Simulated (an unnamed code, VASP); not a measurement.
**NaH in two plane-wave programs**

Wanted: the spread between two codes on one cell, functional and k mesh.

Program: the unnamed code. Level of theory: plane waves, with VASP 6.6.1 beside it; band structure at r2SCAN-EpsX. Results are calculated unless marked as measured.

### Step 1. Starting point

The structure is cubic, space group Fm-3m (No. 225). Conventional cell: a = 4.880 Å, b = 4.880 Å, c = 4.880 Å, α = 90.00°, β = 90.00°, γ = 90.00°. Na has 6 H at 2.44 Å nearest. H has 6 Na at 2.44 Å nearest. Farther neighbours are not listed.

Structure file:

```cif
data_structure
_symmetry_space_group_name_H-M 'P 1'
_symmetry_Int_Tables_number 1
_cell_length_a 3.4507
_cell_length_b 3.4507
_cell_length_c 3.4507
_cell_angle_alpha 60.000
_cell_angle_beta 60.000
_cell_angle_gamma 60.000
_cell_volume 29.05
loop_
_atom_site_label
_atom_site_type_symbol
_atom_site_fract_x
_atom_site_fract_y
_atom_site_fract_z
_atom_site_occupancy
Na1 Na 0.00000 0.00000 0.00000 1
H2 H 0.50000 0.50000 0.50000 1
```

### Step 2. The unnamed code: band structure, r2SCAN-EpsX

The unnamed code runs on its default PAW (the set named soft_2) files.

Levels along a path test the potential and the projectors away from the mesh points.

File input.yaml:

```yaml
crystal:
  lattice:
    - [0.0, 2.44, 2.44]
    - [2.44, 0.0, 2.44]
    - [2.44, 2.44, 0.0]
  atoms:
    - { symbol: Na, position: [0.0, 0.0, 0.0] }
    - { symbol: H, position: [0.5, 0.5, 0.5] }
hamiltonian:
  xc: { exchange: r2scan, correlation: r2scan, exx: { coeff: 0.3 } }
  pseudopotentials: { kind: paw }
kpoints:
  mp_grid: { grid: [5, 5, 5] }
  band_path:
    path:
      - [0.0, 0.0, 0.0]
      - [0.5, 0.0, 0.5]
      - [0.5, 0.22222, 0.72222]
      - [0.5, 0.25, 0.75]
      - [0.40278, 0.34722, 0.75]
      - [0.125, 0.125, 0.25]
      - [0.27778, 0.27778, 0.27778]
      - [0.5, 0.5, 0.5]
      - [0.55556, 0.38889, 0.55556]
      - [0.58333, 0.25, 0.66667]
      - [0.5, 0.30556, 0.69444]
      - [0.48611, 0.48611, 0.52778]
      - [0.625, 0.25, 0.625]
      - [0.5, 0.0, 0.5]
    npoints: 1
scf:
  occupations: { method: gaussian, width: 0.03 }
  n_extra_bands: 7
output:
  forces: true
  stress: true
  eigenvalues: true
  write_density: true
  write_potential: true
  elf: true
  volumetric_format: npy
```

On the command line:

```sh
dft run input.yaml --threads 4 --pin off --max-ram 9216MiB --backend cpu --events-out ev --progress --plain --runs-dir out
```

Numbers of over 12 decimals in the logs are rounded to 6 here.

Log:

```text
Warning: output.stress: scf.convergence.dr2_threshold = 1e-7 eV (the SCF's general default) is looser than the 2e-10 eV advised for a printed stress (1e-10 eV for each atom of the cell: 2). What an SCF threshold leaves in a stress goes as its square root, and in the free energy as the threshold itself, and one threshold admits the most on a small cell: [figures from the program's tests cut] Set scf.convergence.dr2_threshold to 2e-10 eV or tighter. The threshold is an SCF's pass mark: one that does not reach it within its budget of iterations ends unconverged, or closes short of it on a stop that the run arms, and scf.convergence.dr2_threshold's page says what that costs each kind of run
Warning: output.stress: scf.exx.energy_threshold = 1e-6 eV is looser than the 2e-8 eV advised for a stress under a hybrid functional (1e-8 eV for each atom of the cell: 2). Every SCF of the exchange loop can meet its threshold on dr2 while the loop round them stops early: no threshold on dr2 bounds what that leaves in the stress. Set scf.exx.energy_threshold to 2e-8 eV or tighter. The threshold is the loop's pass mark: a loop that does not reach it within its budget of cycles ends unconverged, and scf.exx.energy_threshold's page has the law
scf.n_extra_bands = 7 over 5 filled bands (N_el = 10.0): the run solves 12 bands
Engine: dft, x86_64-unknown-linux-gnu
Pseudopotentials: kind: paw
Pseudopotential: Na, paw, valence charge 9, recommended cutoff 500 eV (meta_gga), Na.paw
Pseudopotential: H, paw, valence charge 1, recommended cutoff 500 eV (meta_gga), H.paw
Functional definition: unnamed
  parameter a_1 = 0.3
  exchange = (1 - a_1)*r2scan_x + a_1*exact_x
  correlation = r2scan_c
Crystal: 2 atoms, lattice volume = 29.054 Å³
Basis set: ecut = 500 eV, 725 PW (Γ), exchange–correlation on 108×108×108 points (64 copies of the dense FFT grid, shifted against one another)
Bands: 12, of which v1, the nominal top of the filled ones, is band 5 counted from 1 (4 counted from 0)
Symmetry: 48 space group operations
Space group: Fm-3m (ITA 225), of the structure as read, at distance tolerance 3.1e-5 Å
k-points: 10 of 125
Non-local potential: Na, projectors of the file, l = 0: 3, l = 1: 2, l = 2: 1
Non-local potential: H, projectors of the file, l = 0: 2, l = 1: 1
PAW form: soft (Blöchl's): semilocal exchange-correlation on the pseudo side does not see the compensation charge
PAW frozen core: Na, regenerated for the run's functional, and the local potential with it (the file was generated under x = pbe(κ = 0.804, μ = 0.219515), c = pbe(β = 0.066725))
PAW one-centre angular grid: Na, 302 points (default); XC on 339 of its mesh's 2595 points in the sphere
PAW one-centre angular grid: H, 302 points (default); XC on 160 Gauss nodes
Initial density: superposition of atomic densities (neutral atoms: chi_scale 0, normalization atom), corrected by the library's trained network
Initial wavefunctions: pseudopotential atomic-orbital guess
Functional: x = r2scan, c = r2scan; τ floored in thin density (d = 2e-4 eV/Å³), warm-up for x = 0.7 r2scan + 0.3 exact, c = r2scan; τ floored in thin density (d = 2e-4 eV/Å³)
SCF iter   1: F=—  HF=-1505.130540 eV  |F-HF|=—  |Δ(HF+E_count)|=         —  Δρ=7.50e-3  dr2=7.87e-3  dr2_τ=7.03e-4  ethr=1.77e-3  ⟨swp⟩=6.6  Hψ=567  notcnv=0
preconditioner: auto → none  [insulator: Δε(μ)=5.080 eV  Ē_g=15.528 eV  σ=0.030 eV  W_gap=1.00  n_scr=8 (ndim 8)  ℏωp=9.7 eV  f_vac=0.000  D(μ)=0.00/eV (n_scr^D=0)]
iter 2 solved again at ethr=7.37e-6 eV; its pass at ethr=7.87e-5 eV (dr2=7.37e-4 eV) is discarded
SCF iter   2: F=-1505.130113 eV  HF=-1505.130042 eV  |F-HF|=7.11e-5  |Δ(HF+E_count)|=   4.98e-4  Δρ=1.80e-3  dr2=7.36e-4  dr2_τ=1.82e-4  ethr=7.37e-6  ⟨swp⟩=2.0  Hψ=508  notcnv=0
SCF 1 stopped early in 2 iterations: F = -1505.130113 eV  dr2 = 7.36e-4
  greatest PAW one-centre occupation: 1.000 electrons in one spin orbital (limit 2), on the Na atom at site 0 (counted from 0), in its partial waves of l = 0
Initial density: handed on by an earlier stage of this run
Initial wavefunctions: those handed on with the density
Functional: x = 0.7 r2scan + 0.3 exact, c = r2scan; τ floored in thin density (d = 2e-4 eV/Å³)
Frozen-core exchange: fock
SCF iter   1: F=—  HF=-1504.822788 eV  |F-HF|=—  |Δ(HF+E_count)|=         —  Δρ=4.38e-3  dr2=3.20e-3  dr2_τ=2.79e-4  ethr=7.36e-5  ⟨swp⟩=4.5  Hψ=428  notcnv=0
preconditioner: auto → none  [insulator: Δε(μ)=7.016 eV  Ē_g=17.766 eV  σ=0.030 eV  W_gap=1.00  n_scr=8 (ndim 8)  ℏωp=9.7 eV  f_vac=0.000  D(μ)=0.00/eV (n_scr^D=0)]
SCF iter   2: F=—  HF=-1504.821317 eV  |F-HF|=—  |Δ(HF+E_count)|=   1.47e-3  Δρ=1.08e-3  dr2=3.33e-4  dr2_τ=6.64e-5  ethr=2.91e-5  ⟨swp⟩=3.0  Hψ=273  notcnv=0
SCF iter   3: F=—  HF=-1504.822207 eV  |F-HF|=—  |Δ(HF+E_count)|=   8.90e-4  Δρ=5.02e-4  dr2=4.65e-5  dr2_τ=4.17e-6  ethr=2.22e-6  ⟨swp⟩=3.1  Hψ=198  notcnv=0
SCF iter   4: F=—  HF=-1504.822209 eV  |F-HF|=—  |Δ(HF+E_count)|=   1.42e-6  Δρ=1.41e-4  dr2=3.11e-6  dr2_τ=6.09e-7  ethr=3.87e-7  ⟨swp⟩=2.5  Hψ=183  notcnv=0
SCF iter   5: F=-1504.822219 eV  HF=-1504.822219 eV  |F-HF|=3.67e-8  |Δ(HF+E_count)|=   1.02e-5  Δρ=2.46e-5  dr2=1.18e-7  dr2_τ=5.46e-9  ethr=2.32e-8  ⟨swp⟩=3.1  Hψ=251  notcnv=0
SCF 2 stopped early in 5 iterations: F = -1504.822219 eV  dr2 = 1.18e-7
hybrid outer 1: dexx = +8.359e-4 eV, tail = 8.66e-6 eV
Frozen-core exchange: fock
SCF iter   1: F=—  HF=-1504.822223 eV  |F-HF|=—  |Δ(HF+E_count)|=         —  Δρ=5.95e-5  dr2=5.21e-7  dr2_τ=1.46e-8  ethr=4.33e-7  ⟨swp⟩=4.0  Hψ=285  notcnv=0
preconditioner: auto → none  [insulator: Δε(μ)=7.022 eV  Ē_g=17.758 eV  σ=0.030 eV  W_gap=1.00  n_scr=8 (ndim 8)  ℏωp=9.7 eV  f_vac=0.000  D(μ)=0.00/eV (n_scr^D=0)]
SCF iter   2: F=—  HF=-1504.822222 eV  |F-HF|=—  |Δ(HF+E_count)|=   3.55e-7  Δρ=1.00e-5  dr2=2.26e-8  dr2_τ=1.77e-9  ethr=4.62e-9  ⟨swp⟩=3.0  Hψ=210  notcnv=0
SCF iter   3: F=-1504.822222 eV  HF=-1504.822222 eV  |F-HF|=7.27e-9  |Δ(HF+E_count)|=   6.64e-8  Δρ=5.96e-6  dr2=6.93e-9  dr2_τ=2.30e-10  ethr=1.24e-10  ⟨swp⟩=3.5  Hψ=232  notcnv=0  defer=1
SCF 3 converged in 3 iterations: F = -1504.822222 eV  dr2 = 6.93e-9
  Residual-converged pass: ⟨swp⟩=2.6  Hψ=174  notcnv=0  max |occ|·‖R‖ = 2.4e-6 eV (tolerance 2.4e-6 eV)  dr2=6.92e-9  dr2_τ=2.29e-10  dr2_onsite=3.29e-9  max |Δocc| = 0.0e0
hybrid outer 2: dexx = +9.885e-8 eV, tail = 2.23e-8 eV, Δε = 2.16e-3 eV (about 2.08e-4 eV left of the loop's levels)
NSCF: frozen V_eff on 14 k-points
hybrid SCF converged: 2 outer / 8 inner (+2 warm-up), last move |dexx| = 9.88e-8 eV, tail = 2.23e-8 eV
Stability not checked: this state was not tested for a lower state beside it, because the functional holds exact exchange (a hybrid, or Hartree-Fock), whose exchange loop this test does not read (fock_operator; see scf.lower_state_search)
Free energy (F): -1504.822222 eV
Frozen-core exchange: fock
Harris-Foulkes:  -1504.822222 eV  (|F-HF|=7.27e-9)
Internal energy: -1504.822222 eV  (E = F + TS)
E sigma→0 (E₀):  -1504.822222 eV
Fermi energy:    2.561077 eV
--- Per-component energies (eV) ---
  E_band       = -276.311288
  E_kinetic    = 134.447106
  E_local      = -1342.366147  (includes V_loc(G=0)·N_el)
  E_nonlocal   = 117.166767
  E_hartree    = 483.314740
  E_xc         = -33.355031
  E_vxc        = -48.105619  (∫ρ·V_xc dr)
  E_exx        = -58.700504  (= α·E_x^exact, valence–valence)
  E_paw        = -221.652391  (= ΣΔE_a)
  E_vpaw       = 10.125786  (= ΣTr[D̂ρ^β])
  E_aug_tail   = -0.000355  (compensation charges beyond the density's cutoff)
  E_vtau       = 3.190434  (kinetic-family band-sum trace: ∫τ·v_τ [+ j·A + Jᵃ·Aᵃ] dr)
  E_ewald      = -583.619228
  E_core_change = -0.057180  (= ΣΔE_core)
  E_smearing   = -0.000000  (= −TS)
  E_closure    = 0.000000  (closes the sum)
  Σ components = -1504.822222   (vs F -1504.822222, Δ=0.00e0)
--- Forces (eV/Å), atoms counted from 1 ---
  atom   1  Na     0.00000000    -0.00000000     0.00000000
  atom   2  H      0.00000000    -0.00000000     0.00000000
  max |Σ_I F_I| component: 4.27e-30 eV/Å
--- Stress (GPa, compression-positive) ---
       -1.389121      -0.000000       0.000000
        0.000000      -1.389121      -0.000000
        0.000000      -0.000000      -1.389121
  P = ⅓ Tr σ = -1.3891 GPa (-13.891 kbar)
--- Band table (eV; the first three rows and the last of 10) ---
  k-point 0: bands = [... 1 lower, -26.2282, -26.2282, -26.2282, -4.8011, 12.5709, 17.5359, 17.5359, 17.5359, ... 3 higher]
  k-point 1: bands = [... 1 lower, -26.2555, -26.2312, -26.2312, -4.0498, 10.0864, 13.8788, 16.2277, 16.2277, ... 3 higher]
  k-point 2: bands = [... 1 lower, -26.2991, -26.2361, -26.2361, -2.2706, 6.0722, 12.8096, 15.3879, 15.3879, ... 3 higher]
  k-point 9: bands = [... 1 lower, -26.2834, -26.2649, -26.2497, -1.2058, 7.0680, 8.5065, 11.3118, 18.0126, ... 3 higher]
```

The job ended after 11 s (4 threads of Intel Xeon Platinum 8488C (Sapphire Rapids), shared host; peak memory 0.62 GiB).

The column dr2 measures how far the density is from self-consistency, as an energy; F and HF (Harris–Foulkes) agree once it is small.

[end of part 1 of 2]

[Lines on the potential files, build, host, timing and source positions are cut from VASP's logs without a mark.]

[Logs are printed without paths, hosts, clocks, repeated set-up lines and the standing remarks that a program may print on its own settings, such as how far it seeks lower states.]

[Hosts, paths, dates, database ids (printed as entryN), source tags and the programs' standing remarks are cut or masked in the printed files.]
